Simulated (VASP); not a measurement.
CaSi2Rh2 under changes of volume

One of the cells (16.974 Å³/atom); the others are scaled copies at fixed shape and fractional positions:

```
Rh Ca Si
1.0
    -2.05433    2.05433    5.02764
     2.05433   -2.05433    5.02764
     2.05433    2.05433   -5.02764
Rh Ca Si
2 1 2
Direct
  0.25000 0.75000 0.50000
  0.75000 0.25000 0.50000
  0.00000 0.00000 0.00000
  0.37261 0.37261 0.00000
  0.62739 0.62739 0.00000
```

The cell comes from a database or a generator and needn't be the stable form of this composition.

| Property | Result |
| --- | --- |
| Program | VASP 6.6.1 |
| Functional | PBE |
| Potentials or basis | VASP PAW PBE potentials, release 64 (Rh_pv, Ca_sv, Si) |
| Cutoff | 520 eV |
| k mesh | 9 × 9 × 9 |
| Occupations | fermi-dirac, width 0.05 eV |
| Spin | no spin polarisation |

| volume (Å³/atom) | energy over the lowest point (meV/atom) | pressure (GPa) | largest force (eV/Å) |
| --- | --- | --- | --- |
| 15.643 | 48.25 | 13.0 | 0.876 |
| 15.976 | 25.36 | 9.0 | 0.650 |
| 16.309 | 10.22 | 5.5 | 0.441 |
| 16.974 | 0.00 | -0.5 | 0.071 |
| 17.307 | ? | ? | ? |
| 17.640 | 12.13 | -5.3 | 0.242 |

What does the run at 17.307 Å³/atom give?

Energy over the lowest point 3.57 meV/atom; pressure -3.0 GPa; largest force 0.092 eV/Å.

Worked out: A Birch-Murnaghan fit of order 3 (a polynomial in V^(-2/3)) to the other rows has its minimum at 16.92 Å³/atom with B0 = V·E''(V) = 139 GPa and B' = 4.5 at fixed shape and positions, which overstates the stiffness. It gives 3.56 meV/atom at 17.307 Å³/atom, against the run's 3.57, and -dE/dV = -3.0 GPa, against -3.0.

Energies are extrapolated to zero smearing.

Timing: 6 timed runs behind this (PBE equation of state; inputs of 5 atoms) needed 2.5 to 3.4 min of wall time each (median 2.9 min), on one MPI rank of Intel Xeon 6975P-C (Granite Rapids). Launch command: `mpirun -np 1 vasp_std > vasp.out`. The hosts were shared with other jobs.
